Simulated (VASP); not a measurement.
# PIr2 (Fm-3m) in VASP: further runs, part 2 of 2

VASP 6.6.1. The steps go on from the part before.

## 4. Relaxation of the atoms, PBEsol (a relaxed cell with its volume scaled by 1.06)

INCAR reads:

```
ALGO = Normal ; EDIFF = 1E-7
EDIFFG = -0.01 ; ENCUT = 600
GGA = PS ; IBRION = 2
ISIF = 2 ; ISMEAR = 1
LASPH = T ; LCHARG = F
LREAL = F ; LWAVE = F
NELM = 80 ; NSW = 40
PREC = Accurate ; SIGMA = 0.1
```

KPOINTS reads:

```
k-points
0
Gamma
  12 12 12
```

POSCAR reads:

```
PIr2                                    
1.0
    0.0000000000      2.8243824323      2.8243824323
    2.8243824323      0.0000000000      2.8243824323
    2.8243824323      2.8243824323      0.0000000000
  P               Ir            
     1     2
Direct
     0.0000000000000000    0.0000000000000000    0.0000000000000000
     0.2500000000000000    0.2500000000000000    0.2500000000000000
     0.7500000000000000    0.7500000000000000    0.7500000000000000
```

Potentials or basis: VASP PAW PBE potentials, release 64 (P, Ir).

Started as:

```bash
$ cat potpaw_PBE.64/P/POTCAR potpaw_PBE.64/Ir/POTCAR > POTCAR
$ mpirun -np 1 vasp_std > vasp.out
```

OUTCAR:

```text
EDIFF = 1E-7
   EDIFFG = -0.01
   ENCUT = 600
   GGA = PS
   IBRION = 2
   ISIF = 2
   ISMEAR = 1
   LASPH = T
   LREAL = F
   NELM = 80
   NSW = 40
   PREC = Accurate

 ion  position               nearest neighbor table
   1  0.000  0.000  0.000-   3 2.45   3 2.45   3 2.45   2 2.45   3 2.45   2 2.45   2 2.45   2 2.45

   2  0.250  0.250  0.250-   1 2.45   1 2.45   1 2.45   1 2.45   3 2.82   3 2.82   3 2.82   3 2.82
                             3 2.82   3 2.82
   3  0.750  0.750  0.750-   1 2.45   1 2.45   1 2.45   1 2.45   2 2.82   2 2.82   2 2.82   2 2.82
                             2 2.82   2 2.82

  LATTYP: Found a face centered cubic cell.
 ALAT       =     5.6487648646

  Lattice vectors:

 A1 = (   0.0000000000,   2.8243824323,   2.8243824323)
 A2 = (   2.8243824323,   0.0000000000,   2.8243824323)
 A3 = (   2.8243824323,   2.8243824323,   0.0000000000)

Analysis of symmetry for initial positions (statically):
=====================================================================
 Subroutine PRICEL returns:
 Original cell was already a primitive cell.

 Routine SETGRP: Setting up the symmetry group for a
 face centered cubic supercell.

 Subroutine GETGRP returns: Found 48 space group operations
 (whereof 48 operations were pure point group operations)
 out of a pool of 48 trial point group operations.

The static configuration has the point symmetry O_h .

Analysis of symmetry for dynamics (positions and initial velocities):
=====================================================================
 Subroutine PRICEL returns:
 Original cell was already a primitive cell.

 Routine SETGRP: Setting up the symmetry group for a
 face centered cubic supercell.

 Subroutine GETGRP returns: Found 48 space group operations
 (whereof 48 operations were pure point group operations)
 out of a pool of 48 trial point group operations.

The dynamic configuration has the point symmetry O_h .

 Subroutine INISYM returns: Found 48 space group operations
 (whereof 48 operations are pure point group operations),
 and found     1 'primitive' translations

[... 134 lines left out ...]

 number of electron      23.0000003 magnetization

 Free energy of the ion-electron system (eV)
  ---------------------------------------------------
  ext. energy  EPLUGINS =         0.00000000
  ---------------------------------------------------
  free energy    TOTEN  =       -26.58329025 eV

  energy without entropy =      -26.58269295  energy(sigma->0) =      -26.58309115

 E-fermi :   8.9150     XC(G=0): -12.7608

 val. band max:        8.8900332576   @ k =   0.4167   0.3333   0.0000
 cond. band min:       8.9507735900   @ k =   0.4167   0.1667   0.0833
 fundamental gap:      0.0607403323
 Fermi energy:         8.9150252179

 k-point     1 :       0.0000    0.0000    0.0000
  band No.  band energies     occupation
      1      -5.0710      2.00000
      2       1.8361      2.00000
      3       1.8361      2.00000
      4       1.8361      2.00000
      5       3.4400      2.00000
      6       3.4400      2.00000
      7       8.3916      2.00000
      8       8.3916      2.00000
      9       8.3916      2.00000
     10       9.1694     -0.00190
     11      10.3365     -0.00000
     12      10.3365     -0.00000
     13      13.0479      0.00000
     14      13.0479      0.00000
[... 401 lines left out ...]
      2       1.6317      2.00000
      3       2.5074      2.00000
      4       3.0398      2.00000
      5       4.8760      2.00000
      6       5.4853      2.00000
      7       5.5319      2.00000
      8       5.9980      2.00000
      9       6.5412      2.00000
     10       7.0313      2.00000
     11       7.1253      2.00000
     12       7.7168      2.00000
     13      11.3744      0.00000
     14      12.0079      0.00000
     15      13.2872      0.00000

 [... further k-points ...]

------------------------ aborting loop because EDIFF is reached ----------------------------------------

  FORCE on cell =-STRESS in cart. coord.  units (eV):
  Direction    XX          YY          ZZ          XY          YZ          ZX
  --------------------------------------------------------------------------------------
  -------------------------------------------------------------------------------------
  Total       -4.3417953     -4.3417953     -4.3417953      0.0000000     -0.0000000      0.0000000
  in kB     -154.3758746   -154.3758746   -154.3758746      0.0000000     -0.0000000      0.0000000
  external PRESSURE =    -154.3758746 kB  Pullay stress =       0.0000000 kB

 VOLUME and BASIS-vectors are now :
 -----------------------------------------------------------------------------
  energy-cutoff  :      600.00
  volume of cell :       45.06
      direct lattice vectors                 reciprocal lattice vectors
     0.000000000  2.824382432  2.824382432    -0.177029851  0.177029851  0.177029851
     2.824382432  0.000000000  2.824382432     0.177029851 -0.177029851  0.177029851
     2.824382432  2.824382432  0.000000000     0.177029851  0.177029851 -0.177029851

 POSITION                                       TOTAL-FORCE (eV/Angst)
 -----------------------------------------------------------------------------------
      0.00000      0.00000      0.00000        -0.000000     -0.000000     -0.000000
      1.41219      1.41219      1.41219        -0.000000     -0.000000     -0.000000
      4.23657      4.23657      4.23657         0.000000      0.000000      0.000000
 -----------------------------------------------------------------------------------
    total drift:                               -0.000000     -0.000000      0.000000

  FREE ENERGIE OF THE ION-ELECTRON SYSTEM (eV)
  ---------------------------------------------------
  free  energy   TOTEN  =       -26.5832902477 eV

  energy  without entropy=      -26.5826929523  energy(sigma->0) =      -26.58309115

 reached required accuracy - stopping structural energy minimisation
```

OSZICAR:

```text
N       E                     dE             d eps       ncg     rms          rms(c)
DAV:   1     0.205213034773E+03    0.20521E+03   -0.11260E+04  2160   0.159E+03
DAV:   2    -0.131642250655E+02   -0.21838E+03   -0.21168E+03  2160   0.409E+02
DAV:   3    -0.274384385035E+02   -0.14274E+02   -0.13821E+02  3055   0.988E+01
DAV:   4    -0.277058060755E+02   -0.26737E+00   -0.26701E+00  2402   0.166E+01
DAV:   5    -0.277136765383E+02   -0.78705E-02   -0.78694E-02  3225   0.222E+00    0.213E+01
DAV:   6    -0.267014329155E+02    0.10122E+01   -0.43069E+00  3281   0.230E+01    0.791E+00
DAV:   7    -0.266112844473E+02    0.90148E-01   -0.10788E-01  2678   0.292E+00    0.426E+00
DAV:   8    -0.265842516369E+02    0.27033E-01   -0.48097E-02  2440   0.149E+00    0.690E-01
DAV:   9    -0.265834140492E+02    0.83759E-03   -0.43086E-03  2690   0.472E-01    0.380E-01
DAV:  10    -0.265832985082E+02    0.11554E-03   -0.54552E-04  2838   0.296E-01    0.533E-02
DAV:  11    -0.265832902115E+02    0.82967E-05   -0.28248E-05  2778   0.660E-02    0.287E-02
DAV:  12    -0.265832905552E+02   -0.34363E-06   -0.10472E-06  2682   0.821E-03    0.582E-03
DAV:  13    -0.265832902634E+02    0.29178E-06   -0.63087E-07  2798   0.536E-03    0.115E-03
DAV:  14    -0.265832902477E+02    0.15656E-07   -0.37074E-08  1276   0.182E-03
   1 F= -.26583290E+02 E0= -.26583091E+02  d E =-.265833E+02
```

Wall time 19 s (1 thread of Intel Xeon 6975P-C (Granite Rapids), shared host); peak memory 0.21 GiB.

Results:

```
Free energy             : -26.5833 eV
Pressure after relaxing : -15.4 GPa
Band gap on the k mesh  : none (metal or under the smearing width)
```

Final structure:
```
P Ir
1.0
     0.00000    2.82438    2.82438
     2.82438    0.00000    2.82438
     2.82438    2.82438    0.00000
P Ir
1 2
Direct
  0.00000 0.00000 0.00000
  0.25000 0.25000 0.25000
  0.75000 0.75000 0.75000
```

Caveat: the relaxation stopped at its first step, so nothing moved; the PAW data sets were made with another functional, which shifts forces and pressure a little. Spin-orbit coupling is left out, which matters for the levels of Ir.

## 5. Summary

| cell | gap on the mesh (eV) | pressure (GPa) |
| --- | --- | --- |
| atoms relaxed from: a relaxed cell with its volume scaled by 1.02 | none | -5.8 |
| atoms relaxed from: a relaxed cell with its volume scaled by 1.04 | none | -10.9 |
| atoms relaxed from: a relaxed cell with its volume scaled by 1.06 | none | -15.4 |

Alike in all rows: task relaxation of the atoms; level PBEsol; potentials or basis VASP PAW PBE potentials, release 64 (P, Ir); no spin polarisation; k mesh 12 × 12 × 12; cutoff (eV) 600; smearing methfessel-paxton 0.1 eV.

Caveats: the relaxation stopped at its first step, so nothing moved; the PAW data sets were made with another functional, which shifts forces and pressure a little.

Absolute energies hang on the potentials; compare differences alone.
